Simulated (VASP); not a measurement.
# ScPt (Pm-3m) in VASP: further runs

One crystal, ScPt, is run at these levels: r2SCAN; tasks: single point, relaxation of cell and atoms.

Program: VASP 6.6.1. These are calculated values, not measurements. Logs are shortened: lines on timing, memory, paths and dates and some standing lists are left out, and cuts for length are marked.

## Step 1: The cell of the first run

The structure is cubic, space group Pm-3m (No. 221). The conventional cell has a = 3.286 Å, b = 3.286 Å, c = 3.286 Å, α = 90.00°, β = 90.00°, γ = 90.00°. Around Sc (site symmetry m-3m) lie 8 Pt at 2.85 Å. Around Pt (site symmetry m-3m) lie 8 Sc at 2.85 Å.

## Step 2: Single point, r2SCAN (cell and atoms relaxed from 1.0 times the given volume)

POSCAR

```
ScPt
1.0
    3.2861004976      0.0000000000      0.0000000000
    0.0000000000      3.2861004976      0.0000000000
    0.0000000000      0.0000000000      3.2861004976
Sc Pt
1 1
Direct
    0.5000000000      0.5000000000      0.5000000000
    0.0000000000      0.0000000000      0.0000000000
```

INCAR.step1

```
ALGO = Normal
EDIFF = 1E-4
ENCUT = 520
GGA = PE
ISMEAR = -1
LASPH = True
LCHARG = False
LREAL = False
LWAVE = True
NBANDS = 18
NELM = 100
PREC = Accurate
SIGMA = 0.05
```

INCAR.step2

```
ALGO = Normal
EDIFF = 1E-6
ENCUT = 520
ISIF = 2
ISMEAR = -1
ISTART = 1
LASPH = True
LCHARG = False
LMIXTAU = True
LREAL = False
LWAVE = False
METAGGA = R2SCAN
NBANDS = 18
NELM = 100
PREC = Accurate
SIGMA = 0.05
```

KPOINTS

```
k-points
0
Gamma
  10 10 10
```

Potentials or basis: VASP PAW PBE potentials, release 64 (Sc_sv, Pt).

Launch:

```sh
cat potpaw_PBE.64/Sc_sv/POTCAR potpaw_PBE.64/Pt/POTCAR > POTCAR
cp INCAR.step1 INCAR
mpirun -np 1 vasp_std > vasp.out
cp INCAR.step2 INCAR
mpirun -np 1 vasp_std > vasp.out
```

OUTCAR:

```text
EDIFF = 1E-6
   ENCUT = 520
   ISIF = 2
   ISMEAR = -1
   ISTART = 1
   LASPH = True
   LREAL = False
   METAGGA = R2SCAN
   NELM = 100
   PREC = Accurate

 ion  position               nearest neighbor table
   1  0.500  0.500  0.500-   2 2.85   2 2.85   2 2.85   2 2.85   2 2.85   2 2.85   2 2.85   2 2.85

   2  0.000  0.000  0.000-   1 2.85   1 2.85   1 2.85   1 2.85   1 2.85   1 2.85   1 2.85   1 2.85

  LATTYP: Found a simple cubic cell.
 ALAT       =     3.2861004976

  Lattice vectors:

 A1 = (   3.2861004976,   0.0000000000,   0.0000000000)
 A2 = (   0.0000000000,   3.2861004976,   0.0000000000)
 A3 = (   0.0000000000,   0.0000000000,   3.2861004976)

Analysis of symmetry for initial positions (statically):
=====================================================================
 Subroutine PRICEL returns:
 Original cell was already a primitive cell.

 Routine SETGRP: Setting up the symmetry group for a
 simple cubic supercell.

 Subroutine GETGRP returns: Found 48 space group operations
 (whereof 48 operations were pure point group operations)
 out of a pool of 48 trial point group operations.

The static configuration has the point symmetry O_h .

Analysis of symmetry for dynamics (positions and initial velocities):
=====================================================================
 Subroutine PRICEL returns:
 Original cell was already a primitive cell.

 Routine SETGRP: Setting up the symmetry group for a
 simple cubic supercell.

 Subroutine GETGRP returns: Found 48 space group operations
 (whereof 48 operations were pure point group operations)
 out of a pool of 48 trial point group operations.

The dynamic configuration has the point symmetry O_h .

 Subroutine INISYM returns: Found 48 space group operations
 (whereof 48 operations are pure point group operations),
 and found     1 'primitive' translations

----------------------------------------------------------------------------------------

                                     Primitive cell

  volume of cell :      35.4848

  direct lattice vectors                    reciprocal lattice vectors
     3.286100498  0.000000000  0.000000000     0.304312056  0.000000000  0.000000000
     0.000000000  3.286100498  0.000000000     0.000000000  0.304312056  0.000000000
     0.000000000  0.000000000  3.286100498     0.000000000  0.000000000  0.304312056

  length of vectors
     3.286100498  3.286100498  3.286100498     0.304312056  0.304312056  0.304312056

  position of ions in fractional coordinates (direct lattice)
     0.500000000  0.500000000  0.500000000
     0.000000000  0.000000000  0.000000000

  ion indices of the primitive-cell ions
   primitive index   ion index
                 1           1
                 2           2

----------------------------------------------------------------------------------------

 KPOINTS: k-points

Automatic generation of k-mesh.
 Grid dimensions read from file:
 generate k-points for:   10   10   10

 Generating k-lattice:

  Cartesian coordinates                     Fractional coordinates (reciprocal lattice)
     0.030431206  0.000000000  0.000000000     0.100000000  0.000000000  0.000000000
     0.000000000  0.030431206  0.000000000     0.000000000  0.100000000  0.000000000
     0.000000000  0.000000000  0.030431206     0.000000000  0.000000000  0.100000000

  Length of vectors
     0.030431206  0.030431206  0.030431206

  Shift w.r.t. Gamma in fractional coordinates (k-lattice)
     0.000000000  0.000000000  0.000000000

 Subroutine IBZKPT returns following result:
 ===========================================

 Found     56 irreducible k-points:

 Following reciprocal coordinates:
            Coordinates               Weight
  0.000000  0.000000  0.000000      1.000000
  0.100000  0.000000  0.000000      6.000000
  0.200000  0.000000  0.000000      6.000000
  0.300000  0.000000  0.000000      6.000000
  0.400000  0.000000  0.000000      6.000000
  0.500000  0.000000  0.000000      3.000000
[... 16 lines left out ...]
  0.200000  0.100000  0.100000     24.000000
  0.300000  0.100000  0.100000     24.000000
 [... further k-points ...]
   k-points           NKPTS =     56   k-points in BZ     NKDIM =     56   number of bands    NBANDS=     18
   number of dos      NEDOS =    301   number of ions     NIONS =      2
   total plane-waves  NPLWV =  13824
   dimension x,y,z NGX =    24 NGY =   24 NGZ =   24
   dimension x,y,z NGXF=    48 NGYF=   48 NGZF=   48
   ions per type =               1   1
   NGX,Y,Z   is equivalent  to a cutoff of  12.14, 12.14, 12.14 a.u.
   NGXF,Y,Z  is equivalent  to a cutoff of  24.28, 24.28, 24.28 a.u.
 SYSTEM =  unknown system
   PREC   = accura    normal or accurate (medium, high low for compatibility)
   ISTART =      1    job   : 0-new  1-cont  2-samecut
   ICHARG =      0    charge: 1-file 2-atom 10-const
   ISPIN  =      1    spin polarized calculation?
   LNONCOLLINEAR =      F non collinear calculations
   LSORBIT =      F    spin-orbit coupling
   LASPH  =      T    aspherical Exc in radial PAW
   ENCUT  =  520.0 eV  38.22 Ry    6.18 a.u.   6.11  6.11  6.11*2*pi/ulx,y,z
   NELM   =    100;   NELMIN=  2; NELMDL=  0     # of ELM steps
   EDIFF  = 0.1E-05   stopping-criterion for ELM
   LREAL  =      F    real-space projection
   EDIFFG = 0.1E-04   stopping-criterion for IOM
   NSW    =      0    number of steps for IOM
   IBRION =     -1    ionic relax: 0-MD 1-quasi-New 2-CG
   NFREE  =      0    steps in history (QN), initial steepest desc. (CG)
   ISIF   =      2    stress and relaxation
   ISYM   =      2    0-nonsym 1-usesym 2-fastsym
   POTIM  = 0.5000    time-step for ionic-motion
   TEBEG  =    0.0;   TEEND  =   0.0 temperature during run
   PSTRESS=    0.0 pullay stress
   NELECT =      21.0000    total number of electrons
   NUPDOWN=      -1.0000    fix difference up-down
   EMIN   =  10.00;   EMAX   =-10.00  energy-range for DOS
   EFERMI =   0.00;   METHOD = LEGACY
   ISMEAR =    -1;   SIGMA  =   0.05  broadening in eV -4-tet -1-fermi 0-gaus
   EFERMI_NEDOS =   21; number of points for ismear=-14 and -15
   IALGO  =     38    algorithm
   IMIX   =      4    mixing-type and parameters
     AMIX     =   0.40;   BMIX     =  1.00
     AMIX_MAG =   1.60;   BMIX_MAG =  1.00
  volume/ion in A,a.u.               =      17.74       119.73
  Fermi-wavevector in a.u.,A,eV,Ry     =   1.374465  2.597363 25.703509  1.889155
  Thomas-Fermi vector in A             =   2.499889
   LORBIT       =      0    0 simple, 1 ext, 2 COOP (PROOUT), +10 PAW based schemes
   METAGGA = R2SCAN    functional components
   LHFCALC =     F    Hartree Fock is set to
   AEXX    =    0.0000 exact exchange contribution
   IVDW    =     0    specifies the selected vdW correction
   LEPSILON=     F    determine dielectric tensor
   LRPA    =     F    only Hartree local field effects (RPA)
 non-spin polarized calculation
  energy-cutoff  :      520.00
  volume of cell :       35.48
 maximum number of plane-waves:       976
   NGX = 13   NGY = 13   NGZ = 13

 number of electron      20.9999993 magnetization

 Free energy of the ion-electron system (eV)
  ---------------------------------------------------
  ext. energy  EPLUGINS =         0.00000000
  ---------------------------------------------------
  free energy    TOTEN  =       -65.48802258 eV

  energy without entropy =      -65.47549375  energy(sigma->0) =      -65.48175816

 E-fermi :   7.9065     XC(G=0): -12.8299

 val. band max:        7.8946367981   @ k =   0.5000   0.4000   0.3000
 cond. band min:       7.9526048696   @ k =   0.4000   0.2000   0.2000
 fundamental gap:      0.0579680715
 Fermi energy:         7.9065495528

 k-point     1 :       0.0000    0.0000    0.0000
  band No.  band energies     occupation
      1     -44.2050      2.00000
      2     -21.7615      2.00000
      3     -21.7615      2.00000
      4     -21.7615      2.00000
      5      -0.6034      2.00000
      6       2.4717      2.00000
[... 10 lines left out ...]
     17      15.3848      0.00000
     18      15.3848      0.00000

 k-point     2 :       0.1000    0.0000    0.0000
  band No.  band energies     occupation
      1     -44.2031      2.00000
      2     -21.7836      2.00000
      3     -21.7604      2.00000
      4     -21.7604      2.00000
      5      -0.4158      2.00000
      6       2.5372      2.00000
[... 10 lines left out ...]
     17      15.9884      0.00000
     18      15.9884      0.00000

 k-point     3 :       0.2000    0.0000    0.0000
  band No.  band energies     occupation
      1     -44.1978      2.00000
      2     -21.8410      2.00000
      3     -21.7574      2.00000
      4     -21.7574      2.00000
      5       0.1169      2.00000
      6       2.7198      2.00000
[... 10 lines left out ...]
     17      17.3862      0.00000
     18      17.3862      0.00000

 k-point     4 :       0.3000    0.0000    0.0000
  band No.  band energies     occupation
      1     -44.1914      2.00000
      2     -21.9111      2.00000
      3     -21.7537      2.00000
      4     -21.7537      2.00000
      5       0.8845      2.00000
      6       2.9731      2.00000
[... 375 lines left out ...]
      4     -21.7780      2.00000
      5      -0.0528      2.00000
      6       2.7394      2.00000
[... 10 lines left out ...]
     17      15.6104      0.00000
     18      15.7157      0.00000

 k-point    23 :       0.2000    0.1000    0.1000
  band No.  band energies     occupation
      1     -44.1941      2.00000
      2     -21.8370      2.00000
      3     -21.7776      2.00000
      4     -21.7750      2.00000
      5       0.4542      2.00000
      6       2.8997      2.00000
[... 10 lines left out ...]
     17      16.5793      0.00000
     18      16.9142      0.00000

 k-point    24 :       0.3000    0.1000    0.1000
  band No.  band energies     occupation
      1     -44.1879      2.00000
      2     -21.9049      2.00000
      3     -21.7718      2.00000
      4     -21.7712      2.00000
      5       1.1725      2.00000
      6       3.1208      2.00000
[... 10 lines left out ...]
     17      17.7598      0.00000
     18      18.4722      0.00000

 [... further k-points ...]

------------------------ aborting loop because EDIFF is reached ----------------------------------------

  FORCE on cell =-STRESS in cart. coord.  units (eV):
  Direction    XX          YY          ZZ          XY          YZ          ZX
  --------------------------------------------------------------------------------------
  -------------------------------------------------------------------------------------
  Total        0.1414809      0.1414809      0.1414809      0.0000000      0.0000000      0.0000000
  in kB        6.3880152      6.3880152      6.3880152      0.0000000      0.0000000      0.0000000
  external PRESSURE =       6.3880152 kB  Pullay stress =       0.0000000 kB

 VOLUME and BASIS-vectors are now :
 -----------------------------------------------------------------------------
  energy-cutoff  :      520.00
  volume of cell :       35.48
      direct lattice vectors                 reciprocal lattice vectors
     3.286100498  0.000000000  0.000000000     0.304312056  0.000000000  0.000000000
     0.000000000  3.286100498  0.000000000     0.000000000  0.304312056  0.000000000
     0.000000000  0.000000000  3.286100498     0.000000000  0.000000000  0.304312056

 POSITION                                       TOTAL-FORCE (eV/Angst)
 -----------------------------------------------------------------------------------
      1.64305      1.64305      1.64305         0.000000      0.000000      0.000000
      0.00000      0.00000      0.00000         0.000000      0.000000      0.000000
 -----------------------------------------------------------------------------------
    total drift:                                0.000000      0.000000     -0.000000

  FREE ENERGIE OF THE ION-ELECTRON SYSTEM (eV)
  ---------------------------------------------------
  free  energy   TOTEN  =       -65.4880225779 eV

  energy  without entropy=      -65.4754937468  energy(sigma->0) =      -65.48175816
```

Run time: 65 s. Hardware: 1 thread of Intel Xeon Platinum 8375C at 2.90GHz (Ice Lake), shared host; peak memory 0.16 GiB.

Results:

```yaml
Free_energy: -65.4880 eV
Pressure: 0.6 GPa
Band_gap_on_the_k_mesh: none (metal or under the smearing width)
```

Caveat: the PAW data sets were made with another functional, which shifts forces and pressure a little. Spin-orbit coupling is left out, which matters for the levels of Pt.

## Step 3: Relaxation of cell and atoms, r2SCAN (cell and atoms relaxed from 1.0 times the given volume)

POSCAR

```
ScPt
1.0
    3.2700000000      0.0000000000      0.0000000000
    0.0000000000      3.2700000000      0.0000000000
    0.0000000000      0.0000000000      3.2700000000
Sc Pt
1 1
Direct
    0.5000000000      0.5000000000      0.5000000000
    0.0000000000      0.0000000000      0.0000000000
```

INCAR.step1

```
PREC = Accurate
ENCUT = 600
ISMEAR = -1
SIGMA = 0.05
LREAL = False
LASPH = True
NELM = 100
GGA = PE
ALGO = Normal
EDIFF = 1E-4
LWAVE = True
LCHARG = False
```

INCAR.step2

```
PREC = Accurate
ENCUT = 600
EDIFF = 1E-6
ISMEAR = -1
SIGMA = 0.05
LREAL = False
LASPH = True
NELM = 100
ALGO = Normal
ISIF = 3
LWAVE = False
LCHARG = False
METAGGA = R2SCAN
LMIXTAU = True
IBRION = 2
NSW = 100
EDIFFG = -0.005
ISTART = 1
```

KPOINTS

```
regular mesh
0
Gamma
  10 10 10
```

Potentials or basis: VASP PAW PBE potentials, release 64 (Sc_sv, Pt).

Launch:

```sh
cat potpaw_PBE.64/Sc_sv/POTCAR potpaw_PBE.64/Pt/POTCAR > POTCAR
cp INCAR.step1 INCAR
mpirun -np 1 vasp_std > vasp.out
cp INCAR.step2 INCAR
mpirun -np 1 vasp_std > vasp.out
```

It took 4.4 min on 1 thread of Intel Xeon Platinum 8375C at 2.90GHz (Ice Lake), shared host; peak memory 0.2 GiB.

The run converged. Its results:

```yaml
Free_energy: -65.4880 eV
Relaxed_volume: 17.82 Å³/atom
Relaxed_cell: a = 3.291 Å, b = 3.291 Å, c = 3.291 Å, α = 90.00°, β = 90.00°, γ = 90.00°
Space_group_after_relaxing_to_0.05_Å: Pm-3m (No. 221)
Energy_gained_by_relaxing: 3.1 meV/atom
Ionic_steps: 3
Pressure_after_relaxing: 0.0 GPa
Band_gap_on_the_k_mesh: none (metal or under the smearing width)
```

The path:
```csv
step,energy change (eV),largest force (eV/Å),pressure (GPa),volume (Å³)
1,0.0000,0.0000,3.01,34.97
2,0.0066,0.0000,-3.95,36.66
3,-0.0063,0.0000,-0.02,35.65
```

Final structure:
```
CELL_PARAMETERS angstrom
3.29114 0.00000 0.00000
0.00000 3.29114 0.00000
0.00000 0.00000 3.29114
ATOMIC_POSITIONS crystal
Sc 0.50000 0.50000 0.50000
Pt 0.00000 0.00000 0.00000
```

Levels at points of the mesh, in eV from the Fermi level:
| k point | band 7 | band 8 | band 9 | band 10 | band 11 | band 12 | band 13 | band 14 |
| --- | --- | --- | --- | --- | --- | --- | --- | --- |
| (0.00, 0.00, 0.00) | -5.40 | -2.99 | -2.99 | -2.99 | 1.62 | 1.62 | 3.53 | 3.53 |
| (0.50, 0.00, 0.00) | -3.42 | -3.42 | -3.42 | -2.60 | -1.02 | 0.08 | 1.26 | 1.26 |
| (0.50, 0.50, 0.00) | -4.06 | -4.06 | -1.70 | -0.88 | 0.16 | 0.16 | 2.11 | 3.57 |
| (0.50, 0.50, 0.50) | -4.56 | -1.64 | -1.64 | -1.47 | -1.47 | -1.47 | 3.05 | 3.81 |

Caveat: the PAW data sets were made with another functional, which shifts forces and pressure a little. Zero-point motion and thermal expansion aren't in these numbers.

(Continued in part 2 of 2.)
